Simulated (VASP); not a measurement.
# Si (I4/mmm) in VASP: further runs, part 2 of 2

VASP 6.6.1. The steps go on from the part before.

### 7 Single point, LDA

The input, INCAR:

```
PREC = Accurate
ENCUT = 520
EDIFF = 1E-7
ISMEAR = 0
SIGMA = 0.15
LREAL = F
LASPH = T
NELM = 60
ALGO = Normal
ISIF = 2
LWAVE = F
LCHARG = F
NBANDS = 8
```

The input, KPOINTS:

```
regular mesh
0
Gamma
  26 26 26
```

The input, POSCAR:

```
Si
1.0
   -1.7525409815      1.7525409815      1.1378257724
    1.7525409815     -1.7525409815      1.1378257724
    1.7525409815      1.7525409815     -1.1378257724
Si
1
Direct
    0.0000000000      0.0000000000      0.0000000000
```

Potentials or basis: VASP PAW LDA potentials, release 64 (Si).

Launch:

```console
> cat potpaw_LDA.64/Si/POTCAR > POTCAR
> mpirun -np 1 vasp_std > vasp.out
```

OUTCAR:

```text
PREC = Accurate
   ENCUT = 520
   EDIFF = 1E-7
   ISMEAR = 0
   LREAL = F
   LASPH = T
   NELM = 60
   ISIF = 2

 ion  position               nearest neighbor table
   1  0.000  0.000  0.000-

  LATTYP: Found a body centered tetragonal cell.
 ALAT       =     3.5050819630
 C/A-ratio  =     0.6492434610

  Lattice vectors:

 A1 = (  -1.7525409815,   1.7525409815,   1.1378257724)
 A2 = (   1.7525409815,  -1.7525409815,   1.1378257724)
 A3 = (   1.7525409815,   1.7525409815,  -1.1378257724)

Analysis of symmetry for initial positions (statically):
=====================================================================
 Subroutine PRICEL returns:
 Original cell was already a primitive cell.

 Routine SETGRP: Setting up the symmetry group for a
 body centered tetragonal supercell.

 Subroutine GETGRP returns: Found 16 space group operations
 (whereof 16 operations were pure point group operations)
 out of a pool of 16 trial point group operations.

The static configuration has the point symmetry D_4h.

Analysis of symmetry for dynamics (positions and initial velocities):
=====================================================================
 Subroutine PRICEL returns:
 Original cell was already a primitive cell.

 Routine SETGRP: Setting up the symmetry group for a
 body centered tetragonal supercell.

 Subroutine GETGRP returns: Found 16 space group operations
 (whereof 16 operations were pure point group operations)
 out of a pool of 16 trial point group operations.

The dynamic configuration has the point symmetry D_4h.

 Subroutine INISYM returns: Found 16 space group operations
 (whereof 16 operations are pure point group operations),
 and found     1 'primitive' translations

----------------------------------------------------------------------------------------

                                     Primitive cell

  volume of cell :      13.9789

  direct lattice vectors                    reciprocal lattice vectors
    -1.752540981  1.752540981  1.137825772     0.000000000  0.285300033  0.439434588
     1.752540981 -1.752540981  1.137825772     0.285300033  0.000000000  0.439434588
     1.752540981  1.752540981 -1.137825772     0.285300033  0.285300033  0.000000000

  length of vectors
     2.727168362  2.727168362  2.727168362     0.523926394  0.523926394  0.403475176

  position of ions in fractional coordinates (direct lattice)
     0.000000000  0.000000000  0.000000000

  ion indices of the primitive-cell ions
   primitive index   ion index
                 1           1

----------------------------------------------------------------------------------------

 KPOINTS: regular mesh

Automatic generation of k-mesh.
 Grid dimensions read from file:
 generate k-points for:   26   26   26

 Generating k-lattice:

  Cartesian coordinates                     Fractional coordinates (reciprocal lattice)
     0.000000000  0.010973078  0.016901330     0.038461538  0.000000000 -0.000000000
     0.010973078  0.000000000  0.016901330     0.000000000  0.038461538 -0.000000000
     0.010973078  0.010973078  0.000000000     0.000000000  0.000000000  0.038461538

  Length of vectors
     0.020151015  0.020151015  0.015518276

  Shift w.r.t. Gamma in fractional coordinates (k-lattice)
     0.000000000  0.000000000  0.000000000

 Subroutine IBZKPT returns following result:
 ===========================================

 Found   1330 irreducible k-points:

 Following reciprocal coordinates:
            Coordinates               Weight
  0.000000  0.000000  0.000000      1.000000
  0.038462  0.000000  0.000000      8.000000
  0.076923  0.000000  0.000000      8.000000
  0.115385  0.000000 -0.000000      8.000000
  0.153846  0.000000  0.000000      8.000000
  0.192308 -0.000000  0.000000      8.000000
[... 16 lines left out ...]
  0.346154  0.038462 -0.000000     16.000000
  0.384615  0.038462  0.000000     16.000000
 [... further k-points ...]
   k-points           NKPTS =   1330   k-points in BZ     NKDIM =   1330   number of bands    NBANDS=      8
   number of dos      NEDOS =    301   number of ions     NIONS =      1
   total plane-waves  NPLWV =   8000
   dimension x,y,z NGX =    20 NGY =   20 NGZ =   20
   dimension x,y,z NGXF=    40 NGYF=   40 NGZF=   40
   ions per type =               1
   NGX,Y,Z   is equivalent  to a cutoff of  12.19, 12.19, 12.19 a.u.
   NGXF,Y,Z  is equivalent  to a cutoff of  24.38, 24.38, 24.38 a.u.
 SYSTEM =  unknown system
   PREC   = accura    normal or accurate (medium, high low for compatibility)
   ISTART =      0    job   : 0-new  1-cont  2-samecut
   ICHARG =      2    charge: 1-file 2-atom 10-const
   ISPIN  =      1    spin polarized calculation?
   LNONCOLLINEAR =      F non collinear calculations
   LSORBIT =      F    spin-orbit coupling
   LASPH  =      T    aspherical Exc in radial PAW
   ENCUT  =  520.0 eV  38.22 Ry    6.18 a.u.   5.07  5.07  5.07*2*pi/ulx,y,z
   NELM   =     60;   NELMIN=  2; NELMDL= -5     # of ELM steps
   EDIFF  = 0.1E-06   stopping-criterion for ELM
   LREAL  =      F    real-space projection
   EDIFFG = 0.1E-05   stopping-criterion for IOM
   NSW    =      0    number of steps for IOM
   IBRION =     -1    ionic relax: 0-MD 1-quasi-New 2-CG
   NFREE  =      0    steps in history (QN), initial steepest desc. (CG)
   ISIF   =      2    stress and relaxation
   ISYM   =      2    0-nonsym 1-usesym 2-fastsym
   POTIM  = 0.5000    time-step for ionic-motion
   TEBEG  =    0.0;   TEEND  =   0.0 temperature during run
   PSTRESS=    0.0 pullay stress
   NELECT =       4.0000    total number of electrons
   NUPDOWN=      -1.0000    fix difference up-down
   EMIN   =  10.00;   EMAX   =-10.00  energy-range for DOS
   EFERMI =   0.00;   METHOD = LEGACY
   ISMEAR =     0;   SIGMA  =   0.15  broadening in eV -4-tet -1-fermi 0-gaus
   EFERMI_NEDOS =   21; number of points for ismear=-14 and -15
   IALGO  =     38    algorithm
   IMIX   =      4    mixing-type and parameters
     AMIX     =   0.40;   BMIX     =  1.00
     AMIX_MAG =   1.60;   BMIX_MAG =  1.00
  volume/ion in A,a.u.               =      13.98        94.33
  Fermi-wavevector in a.u.,A,eV,Ry     =   1.078791  2.038620 15.834335  1.163791
  Thomas-Fermi vector in A             =   2.214739
   LORBIT       =      0    0 simple, 1 ext, 2 COOP (PROOUT), +10 PAW based schemes
   GGA     = CA    functional components
   LHFCALC =     F    Hartree Fock is set to
   AEXX    =    0.0000 exact exchange contribution
   IVDW    =     0    specifies the selected vdW correction
   LEPSILON=     F    determine dielectric tensor
   LRPA    =     F    only Hartree local field effects (RPA)
 non-spin polarized calculation
 Gauss-broadening in eV      SIGMA  =   0.15
  energy-cutoff  :      520.00
  volume of cell :       13.98
 maximum number of plane-waves:       394
   NGX = 11   NGY = 11   NGZ = 11

 number of electron       4.0000000 magnetization

 Free energy of the ion-electron system (eV)
  ---------------------------------------------------
  ext. energy  EPLUGINS =         0.00000000
  ---------------------------------------------------
  free energy    TOTEN  =        -5.42149312 eV

  energy without entropy =       -5.41670082  energy(sigma->0) =       -5.41909697

 E-fermi :  10.4670     XC(G=0): -11.3354

 val. band max:       10.4654160956   @ k =   0.2692   0.2692   0.2308
 cond. band min:      10.4695776952   @ k =   0.4231   0.1538   0.0769
 fundamental gap:      0.0041615996
 Fermi energy:        10.4670353674

 k-point     1 :       0.0000    0.0000    0.0000
  band No.  band energies     occupation
      1      -4.3082      2.00000
      2      17.3088      0.00000
      3      17.3088      0.00000
      4      17.4379      0.00000
      5      20.0032      0.00000
      6      28.7254      0.00000
      7      30.5219      0.00000
      8      30.5219      0.00000

 k-point     2 :       0.0385    0.0000    0.0000
  band No.  band energies     occupation
      1      -4.2498      2.00000
      2      16.6013      0.00000
      3      17.1678      0.00000
      4      18.2477      0.00000
      5      20.1475      0.00000
      6      28.4210      0.00000
      7      29.8899      0.00000
      8      29.9779      0.00000
[... 221 lines left out ...]
 k-point    23 :       0.3462    0.0385   -0.0000
  band No.  band energies     occupation
      1       1.1166      2.00000
      2      10.5593      0.38424
      3      14.6567      0.00000
      4      16.2336      0.00000
      5      17.7486      0.00000
      6      20.4350      0.00000
      7      26.9931      0.00000
      8      29.4965      0.00000

 k-point    24 :       0.3846    0.0385    0.0000
  band No.  band energies     occupation
      1       2.2431      2.00000
      2       8.9476      2.00000
      3      14.8840      0.00000
      4      15.9392      0.00000
      5      17.1803      0.00000
      6      19.9452      0.00000
      7      26.8479      0.00000
      8      30.9585      0.00000

 [... further k-points ...]
[... 5 lines left out ...]
  --------------------------------------------------------------------------------------
  -------------------------------------------------------------------------------------
  Total       -0.2462762     -0.2462762      2.4984947      0.0000000      0.0000000      0.0000000
  in kB      -28.2267507    -28.2267507    286.3629974      0.0000000      0.0000000      0.0000000
  external PRESSURE =      76.6364987 kB  Pullay stress =       0.0000000 kB

 VOLUME and BASIS-vectors are now :
 -----------------------------------------------------------------------------
  energy-cutoff  :      520.00
  volume of cell :       13.98
      direct lattice vectors                 reciprocal lattice vectors
    -1.752540981  1.752540981  1.137825772     0.000000000  0.285300033  0.439434588
     1.752540981 -1.752540981  1.137825772     0.285300033  0.000000000  0.439434588
     1.752540981  1.752540981 -1.137825772     0.285300033  0.285300033  0.000000000

 POSITION                                       TOTAL-FORCE (eV/Angst)
 -----------------------------------------------------------------------------------
      0.00000      0.00000      0.00000         0.000000      0.000000      0.000000
 -----------------------------------------------------------------------------------
    total drift:                               -0.000000      0.000000      0.000000

  FREE ENERGIE OF THE ION-ELECTRON SYSTEM (eV)
  ---------------------------------------------------
  free  energy   TOTEN  =        -5.4214931208 eV

  energy  without entropy=       -5.4167008163  energy(sigma->0) =       -5.41909697
```

Run time: 3 min. Hardware: 1 thread of AMD EPYC 7R43 (Zen 3), shared host; peak memory 0.18 GiB.

What came out:

| Item | Value |
| --- | --- |
| Free energy | -5.4215 eV |
| Pressure | 7.7 GPa |
| Band gap on the k mesh | zero (bands 2 and 3 overlap by 11.73 eV) |

Stress tensor (GPa, compression positive):
```
-2.82  0.00  0.00
 0.00 -2.82  0.00
 0.00  0.00 28.64
```

### 8 Summary

```tsv
cell	gap on the mesh (eV)	pressure (GPa)
a = 2.702 Å, angles 101.1, 101.1, 128.0°, 1 atom	none	3.8
a = 2.675 Å, angles 102.6, 102.6, 124.3°, 1 atom	none	0.9
a = 2.636 Å, angles 106.6, 106.6, 115.5°, 1 atom	none	0.2
a = 2.663 Å, angles 103.5, 103.5, 122.3°, 1 atom	none	0.1
a = 2.643 Å, angles 105.4, 105.4, 117.9°, 1 atom	none	-0.1
a = 2.727 Å, angles 100.0, 100.0, 130.7°, 1 atom	none	7.7
```

Alike in all rows: task single point; level LDA; potentials or basis VASP PAW LDA potentials, release 64 (Si); no spin polarisation; k mesh 26 × 26 × 26; cutoff (eV) 520; smearing gaussian 0.15 eV.

Total energies depend on the potentials used, so only differences within one code and one set of settings carry meaning.
